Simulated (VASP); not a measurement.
# ZrPbO3 (Pmma) in VASP: single point with PBEsol

Aim: the single point of ZrPbO3 with PBEsol.

All numbers are computed with VASP 6.6.1; they aren't measurements. Logs are shortened: lines on timing, memory, paths and dates and some standing lists are left out, and cuts for length are marked.

**1. The cell of the first run**

Symmetry: Pmma, No. 51, orthorhombic system. Conventional cell: a = 8.283 Å, b = 4.141 Å, c = 4.141 Å, α = 90.00°, β = 90.00°, γ = 90.00°. Within 2.3 Å of Zr (site symmetry mm2) lie 5 O at 1.74 to 2.07 Å. Within 3.8 Å of Pb (site symmetry 2/m) lie 12 O at 2.88 to 2.97 Å and 8 Zr at 3.57 to 3.60 Å. O (site symmetry mm2) has 1 Zr at 1.74 Å within 2.3 Å. O (site symmetry 2/m) has 2 Zr at 2.07 Å and 2 O at 2.72 Å within 2.8 Å. Within 2.7 Å of O (site symmetry mm2) lie 2 Zr at 2.07 Å and 2 O at 2.68 Å.

**2. Single point, PBEsol (atoms displaced along a vibrational mode)**

Input file INCAR:

```
PREC     = Accurate       # precision mode
ENCUT    = 520            # plane-wave cutoff, eV
EDIFF    = 1E-6           # SCF threshold, eV
ISMEAR   = 0              # smearing method
SIGMA    = 0.05           # smearing width, eV
LREAL    = False          # projectors in reciprocal space
LASPH    = True           # aspherical terms in the spheres
NELM     = 100            # most SCF steps
ALGO     = Normal         # electronic algorithm
ISIF     = 2              # what is computed and relaxed
LWAVE    = False          # write WAVECAR
LCHARG   = False          # write CHGCAR
GGA      = PS             # functional
NBANDS   = 55             # bands
```

Input file KPOINTS:

```
regular mesh
0
Gamma
  8 8 4
```

Input file POSCAR:

```
ZrPbO3
1.0
    4.1412871314      0.0000000000      0.0000000000
    0.0000000000      4.1412871314      0.0000000000
    0.0000000000      0.0000000000      8.2825742627
Zr Pb O
2 2 6
Direct
    0.0067818959      0.0000000000      0.5000000000
   -0.0067818959      0.0000000000      0.0000000000
    0.5000000000      0.5000000000      0.2500000000
    0.5000000000      0.5000000000      0.7500000000
    0.4275587540      0.0000000000      0.5000000000
    0.5724412460      0.0000000000      0.0000000000
    0.0000000000      0.0000000000      0.2500000000
    0.0000000000      0.0000000000      0.7500000000
    0.0150543945      0.5000000000      0.5000000000
   -0.0150543945      0.5000000000      0.0000000000
```

Potentials or basis: VASP PAW PBE potentials, release 64 (Zr_sv, Pb_d, O).

Launch:

```sh
$ cat potpaw_PBE.64/Zr_sv/POTCAR potpaw_PBE.64/Pb_d/POTCAR potpaw_PBE.64/O/POTCAR > POTCAR
$ mpirun -np 1 vasp_std > vasp.out
```

OUTCAR:

```text
PREC = Accurate
   ENCUT = 520
   EDIFF = 1E-6
   ISMEAR = 0
   LREAL = False
   LASPH = True
   NELM = 100
   ISIF = 2
   GGA = PS

 ion  position               nearest neighbor table
   1  0.007  0.000  0.500-   5 1.74   7 2.07   8 2.07   9 2.07   9 2.07   5 2.40   3 3.57   4 3.57
                             3 3.57   4 3.57   4 3.60   3 3.60   3 3.60   4 3.60
   2  0.993  0.000  0.000-   6 1.74   7 2.07   8 2.07  10 2.07  10 2.07   6 2.40   4 3.57   3 3.57
                             4 3.57   3 3.57   3 3.60   3 3.60   4 3.60   4 3.60
   3  0.500  0.500  0.250-   9 2.88  10 2.88   7 2.93   7 2.93   7 2.93   7 2.93   6 2.94   6 2.94
                             5 2.94   5 2.94  10 2.97   9 2.97   1 3.57   2 3.57   2 3.57   1 3.57
   4  0.500  0.500  0.750-   9 2.88  10 2.88   8 2.93   8 2.93   8 2.93   8 2.93   6 2.94   6 2.94
                             5 2.94   5 2.94  10 2.97   9 2.97   1 3.57   2 3.57   2 3.57   1 3.57
   5  0.428  0.000  0.500-   1 1.74   1 2.40   3 2.94   4 2.94   3 2.94   4 2.94
   6  0.572  0.000  0.000-   2 1.74   2 2.40   4 2.94   3 2.94   4 2.94   3 2.94
   7  0.000  0.000  0.250-   1 2.07   2 2.07   3 2.93   3 2.93   3 2.93   3 2.93
   8  0.000  0.000  0.750-   1 2.07   2 2.07   4 2.93   4 2.93   4 2.93   4 2.93
   9  0.015  0.500  0.500-   1 2.07   1 2.07   4 2.88   3 2.88   3 2.97   4 2.97
  10  0.985  0.500  0.000-   2 2.07   2 2.07   4 2.88   3 2.88   3 2.97   4 2.97

  LATTYP: Found a simple tetragonal cell.
 ALAT       =     4.1412871314
 C/A-ratio  =     2.0000000000

  Lattice vectors:

 A1 = (   4.1412871314,   0.0000000000,   0.0000000000)
 A2 = (   0.0000000000,   4.1412871314,   0.0000000000)
 A3 = (   0.0000000000,   0.0000000000,   8.2825742627)

Analysis of symmetry for initial positions (statically):
=====================================================================
 Subroutine PRICEL returns:
 Original cell was already a primitive cell.

 Routine SETGRP: Setting up the symmetry group for a
 simple tetragonal supercell.

 Subroutine GETGRP returns: Found  8 space group operations
 (whereof  4 operations were pure point group operations)
 out of a pool of 16 trial point group operations.

The static configuration has the point symmetry C_2v.
 The point group associated with its full space group is D_2h.

Analysis of symmetry for dynamics (positions and initial velocities):
=====================================================================
 Subroutine PRICEL returns:
 Original cell was already a primitive cell.

 Routine SETGRP: Setting up the symmetry group for a
 simple tetragonal supercell.

 Subroutine GETGRP returns: Found  8 space group operations
 (whereof  4 operations were pure point group operations)
 out of a pool of 16 trial point group operations.

The dynamic configuration has the point symmetry C_2v.
 The point group associated with its full space group is D_2h.

 Subroutine INISYM returns: Found  8 space group operations
 (whereof  4 operations are pure point group operations),
 and found     1 'primitive' translations

----------------------------------------------------------------------------------------

                                     Primitive cell

  volume of cell :     142.0483

  direct lattice vectors                    reciprocal lattice vectors
     4.141287131  0.000000000  0.000000000     0.241470820  0.000000000  0.000000000
     0.000000000  4.141287131  0.000000000     0.000000000  0.241470820  0.000000000
     0.000000000  0.000000000  8.282574263     0.000000000  0.000000000  0.120735410

  length of vectors
     4.141287131  4.141287131  8.282574263     0.241470820  0.241470820  0.120735410

  position of ions in fractional coordinates (direct lattice)
     0.006781896  0.000000000  0.500000000
     0.993218104  0.000000000  0.000000000
     0.500000000  0.500000000  0.250000000
     0.500000000  0.500000000  0.750000000
     0.427558754  0.000000000  0.500000000
     0.572441246  0.000000000  0.000000000
     0.000000000  0.000000000  0.250000000
     0.000000000  0.000000000  0.750000000
     0.015054394  0.500000000  0.500000000
     0.984945606  0.500000000  0.000000000

  ion indices of the primitive-cell ions
   primitive index   ion index
                 1           1
                 2           2
                 3           3
                 4           4
                 5           5
                 6           6
                 7           7
                 8           8
                 9           9
                10          10

----------------------------------------------------------------------------------------

 KPOINTS: regular mesh

Automatic generation of k-mesh.
 Grid dimensions read from file:
 generate k-points for:    8    8    4

 Generating k-lattice:

  Cartesian coordinates                     Fractional coordinates (reciprocal lattice)
     0.030183853  0.000000000  0.000000000     0.125000000  0.000000000  0.000000000
     0.000000000  0.030183853  0.000000000     0.000000000  0.125000000  0.000000000
     0.000000000  0.000000000  0.030183853     0.000000000  0.000000000  0.250000000

  Length of vectors
     0.030183853  0.030183853  0.030183853

  Shift w.r.t. Gamma in fractional coordinates (k-lattice)
     0.000000000  0.000000000  0.000000000

 Subroutine IBZKPT returns following result:
 ===========================================

 Found     75 irreducible k-points:

 Following reciprocal coordinates:
            Coordinates               Weight
  0.000000  0.000000  0.000000      1.000000
  0.125000  0.000000  0.000000      2.000000
  0.000000  0.125000  0.000000      2.000000
  0.250000  0.000000  0.000000      2.000000
  0.000000  0.250000  0.000000      2.000000
  0.375000  0.000000  0.000000      2.000000
[... 16 lines left out ...]
  0.500000  0.375000  0.000000      2.000000
 -0.375000  0.500000  0.000000      2.000000
 [... further k-points ...]
   k-points           NKPTS =     75   k-points in BZ     NKDIM =     75   number of bands    NBANDS=     55
   number of dos      NEDOS =    301   number of ions     NIONS =     10
   total plane-waves  NPLWV =  65536
   dimension x,y,z NGX =    32 NGY =   32 NGZ =   64
   dimension x,y,z NGXF=    64 NGYF=   64 NGZF=  128
   ions per type =               2   2   6
   NGX,Y,Z   is equivalent  to a cutoff of  12.85, 12.85, 12.85 a.u.
   NGXF,Y,Z  is equivalent  to a cutoff of  25.69, 25.69, 25.69 a.u.
 SYSTEM =  unknown system
   PREC   = accura    normal or accurate (medium, high low for compatibility)
   ISTART =      0    job   : 0-new  1-cont  2-samecut
   ICHARG =      2    charge: 1-file 2-atom 10-const
   ISPIN  =      1    spin polarized calculation?
   LNONCOLLINEAR =      F non collinear calculations
   LSORBIT =      F    spin-orbit coupling
   LASPH  =      T    aspherical Exc in radial PAW
   ENCUT  =  520.0 eV  38.22 Ry    6.18 a.u.   7.70  7.70 15.40*2*pi/ulx,y,z
   NELM   =    100;   NELMIN=  2; NELMDL= -5     # of ELM steps
   EDIFF  = 0.1E-05   stopping-criterion for ELM
   LREAL  =      F    real-space projection
   EDIFFG = 0.1E-04   stopping-criterion for IOM
   NSW    =      0    number of steps for IOM
   IBRION =     -1    ionic relax: 0-MD 1-quasi-New 2-CG
   NFREE  =      0    steps in history (QN), initial steepest desc. (CG)
   ISIF   =      2    stress and relaxation
   ISYM   =      2    0-nonsym 1-usesym 2-fastsym
   POTIM  = 0.5000    time-step for ionic-motion
   TEBEG  =    0.0;   TEEND  =   0.0 temperature during run
   PSTRESS=    0.0 pullay stress
   NELECT =      88.0000    total number of electrons
   NUPDOWN=      -1.0000    fix difference up-down
   EMIN   =  10.00;   EMAX   =-10.00  energy-range for DOS
   EFERMI =   0.00;   METHOD = LEGACY
   ISMEAR =     0;   SIGMA  =   0.05  broadening in eV -4-tet -1-fermi 0-gaus
   EFERMI_NEDOS =   21; number of points for ismear=-14 and -15
   IALGO  =     38    algorithm
   IMIX   =      4    mixing-type and parameters
     AMIX     =   0.40;   BMIX     =  1.00
     AMIX_MAG =   1.60;   BMIX_MAG =  1.00
  volume/ion in A,a.u.               =      14.20        95.86
  Fermi-wavevector in a.u.,A,eV,Ry     =   1.395587  2.637278 26.499581  1.947664
  Thomas-Fermi vector in A             =   2.519025
   LORBIT       =      0    0 simple, 1 ext, 2 COOP (PROOUT), +10 PAW based schemes
   GGA     = PS    functional components
   LHFCALC =     F    Hartree Fock is set to
   AEXX    =    0.0000 exact exchange contribution
   IVDW    =     0    specifies the selected vdW correction
   LEPSILON=     F    determine dielectric tensor
   LRPA    =     F    only Hartree local field effects (RPA)
 non-spin polarized calculation
 Gauss-broadening in eV      SIGMA  =   0.05
  energy-cutoff  :      520.00
  volume of cell :      142.05
 maximum number of plane-waves:      3871
   NGX = 15   NGY = 15   NGZ = 31

 number of electron      88.0000016 magnetization

 Free energy of the ion-electron system (eV)
  ---------------------------------------------------
  ext. energy  EPLUGINS =         0.00000000
  ---------------------------------------------------
  free energy    TOTEN  =       -79.95242241 eV

  energy without entropy =      -79.95242241  energy(sigma->0) =      -79.95242241

 E-fermi :   5.7025     XC(G=0): -11.2378

 val. band max:        5.4962917330   @ k =   0.0000   0.5000   0.0000
 cond. band min:       7.6590582892   @ k =   0.0000   0.0000   0.0000
 fundamental gap:      2.1627665563
 Fermi energy:         5.7024687451

 k-point     1 :       0.0000    0.0000    0.0000
  band No.  band energies     occupation
      1     -40.9111      2.00000
      2     -40.9068      2.00000
      3     -20.0052      2.00000
      4     -19.9991      2.00000
      5     -19.4535      2.00000
      6     -19.1313      2.00000
[... 47 lines left out ...]
     54      12.0480      0.00000
     55      12.2727      0.00000

 k-point     2 :       0.1250    0.0000    0.0000
  band No.  band energies     occupation
      1     -40.9105      2.00000
      2     -40.9062      2.00000
      3     -20.0451      2.00000
      4     -20.0381      2.00000
      5     -19.4515      2.00000
      6     -19.1301      2.00000
[... 47 lines left out ...]
     54      11.9803      0.00000
     55      12.1124      0.00000

 k-point     3 :       0.0000    0.1250    0.0000
  band No.  band energies     occupation
      1     -40.9105      2.00000
      2     -40.9062      2.00000
      3     -20.0042      2.00000
      4     -19.9979      2.00000
      5     -19.4516      2.00000
      6     -19.1816      2.00000
[... 1152 lines left out ...]
 k-point    23 :       0.5000    0.3750    0.0000
  band No.  band energies     occupation
      1     -40.9031      2.00000
      2     -40.8989      2.00000
      3     -20.2550      2.00000
      4     -20.2471      2.00000
      5     -19.4333      2.00000
      6     -19.3969      2.00000
[... 47 lines left out ...]
     54      12.9715      0.00000
     55      13.0081      0.00000

 k-point    24 :      -0.3750    0.5000    0.0000
  band No.  band energies     occupation
      1     -40.9031      2.00000
      2     -40.8989      2.00000
      3     -20.2177      2.00000
      4     -20.2103      2.00000
      5     -19.4425      2.00000
      6     -19.4335      2.00000
[... 47 lines left out ...]
     54      12.9884      0.00000
     55      13.0269      0.00000

 [... further k-points ...]
[... 5 lines left out ...]
  --------------------------------------------------------------------------------------
  -------------------------------------------------------------------------------------
  Total       19.8112112      3.9338327      3.7317484      0.0000000      0.0000000      0.0000000
  in kB      223.4526891     44.3701034     42.0907743      0.0000000      0.0000000      0.0000000
  external PRESSURE =     103.3045223 kB  Pullay stress =       0.0000000 kB

 VOLUME and BASIS-vectors are now :
 -----------------------------------------------------------------------------
  energy-cutoff  :      520.00
  volume of cell :      142.05
      direct lattice vectors                 reciprocal lattice vectors
     4.141287131  0.000000000  0.000000000     0.241470820  0.000000000  0.000000000
     0.000000000  4.141287131  0.000000000     0.000000000  0.241470820  0.000000000
     0.000000000  0.000000000  8.282574263     0.000000000  0.000000000  0.120735410

 POSITION                                       TOTAL-FORCE (eV/Angst)
 -----------------------------------------------------------------------------------
      0.02809      0.00000      4.14129        -6.152587      0.000000     -0.000000
      4.11320      0.00000      0.00000         6.152587      0.000000     -0.000000
      2.07064      2.07064      2.07064        -0.000000      0.000000      0.000000
      2.07064      2.07064      6.21193        -0.000000      0.000000     -0.000000
      1.77064      0.00000      4.14129         8.322292      0.000000     -0.000000
      2.37064      0.00000      0.00000        -8.322292      0.000000     -0.000000
      0.00000      0.00000      2.07064        -0.000000      0.000000     -0.000000
      0.00000      0.00000      6.21193        -0.000000      0.000000     -0.000000
      0.06234      2.07064      4.14129        -0.973765      0.000000     -0.000000
      4.07894      2.07064      0.00000         0.973765      0.000000     -0.000000
 -----------------------------------------------------------------------------------
    total drift:                                0.000000     -0.000000      0.000000

  FREE ENERGIE OF THE ION-ELECTRON SYSTEM (eV)
  ---------------------------------------------------
  free  energy   TOTEN  =       -79.9524224088 eV

  energy  without entropy=      -79.9524224088  energy(sigma->0) =      -79.95242241
```

Run time: 8.1 min. Hardware: 1 thread of Intel Xeon Platinum 8259CL at 2.50GHz (Skylake/Cascade Lake), shared host; peak memory 0.57 GiB.

Results:

* Free energy: -79.9524 eV
* Pressure: 10.3 GPa
* Largest force: 8.322 eV/Å
* Band gap on the k mesh: 2.16 eV

Forces on the atoms (eV/Å):
```
Zr  -6.153  0.000  0.000
Zr   6.153  0.000  0.000
Pb   0.000  0.000  0.000
Pb   0.000  0.000  0.000
O    8.322  0.000  0.000
O   -8.322  0.000  0.000
O    0.000  0.000  0.000
O    0.000  0.000  0.000
O   -0.974  0.000  0.000
O    0.974  0.000  0.000
```

Stress tensor (GPa, compression positive):
```
22.35  0.00  0.00
 0.00  4.44  0.00
 0.00  0.00  4.21
```

Caveat: the cell differs from its parent crystal (atoms displaced along a vibrational mode); the stress differs along the axes, from 4 to 22 GPa; the PAW data sets were made with another functional, which shifts forces and pressure a little; spin-orbit coupling is left out, which moves the levels of the heavy elements.
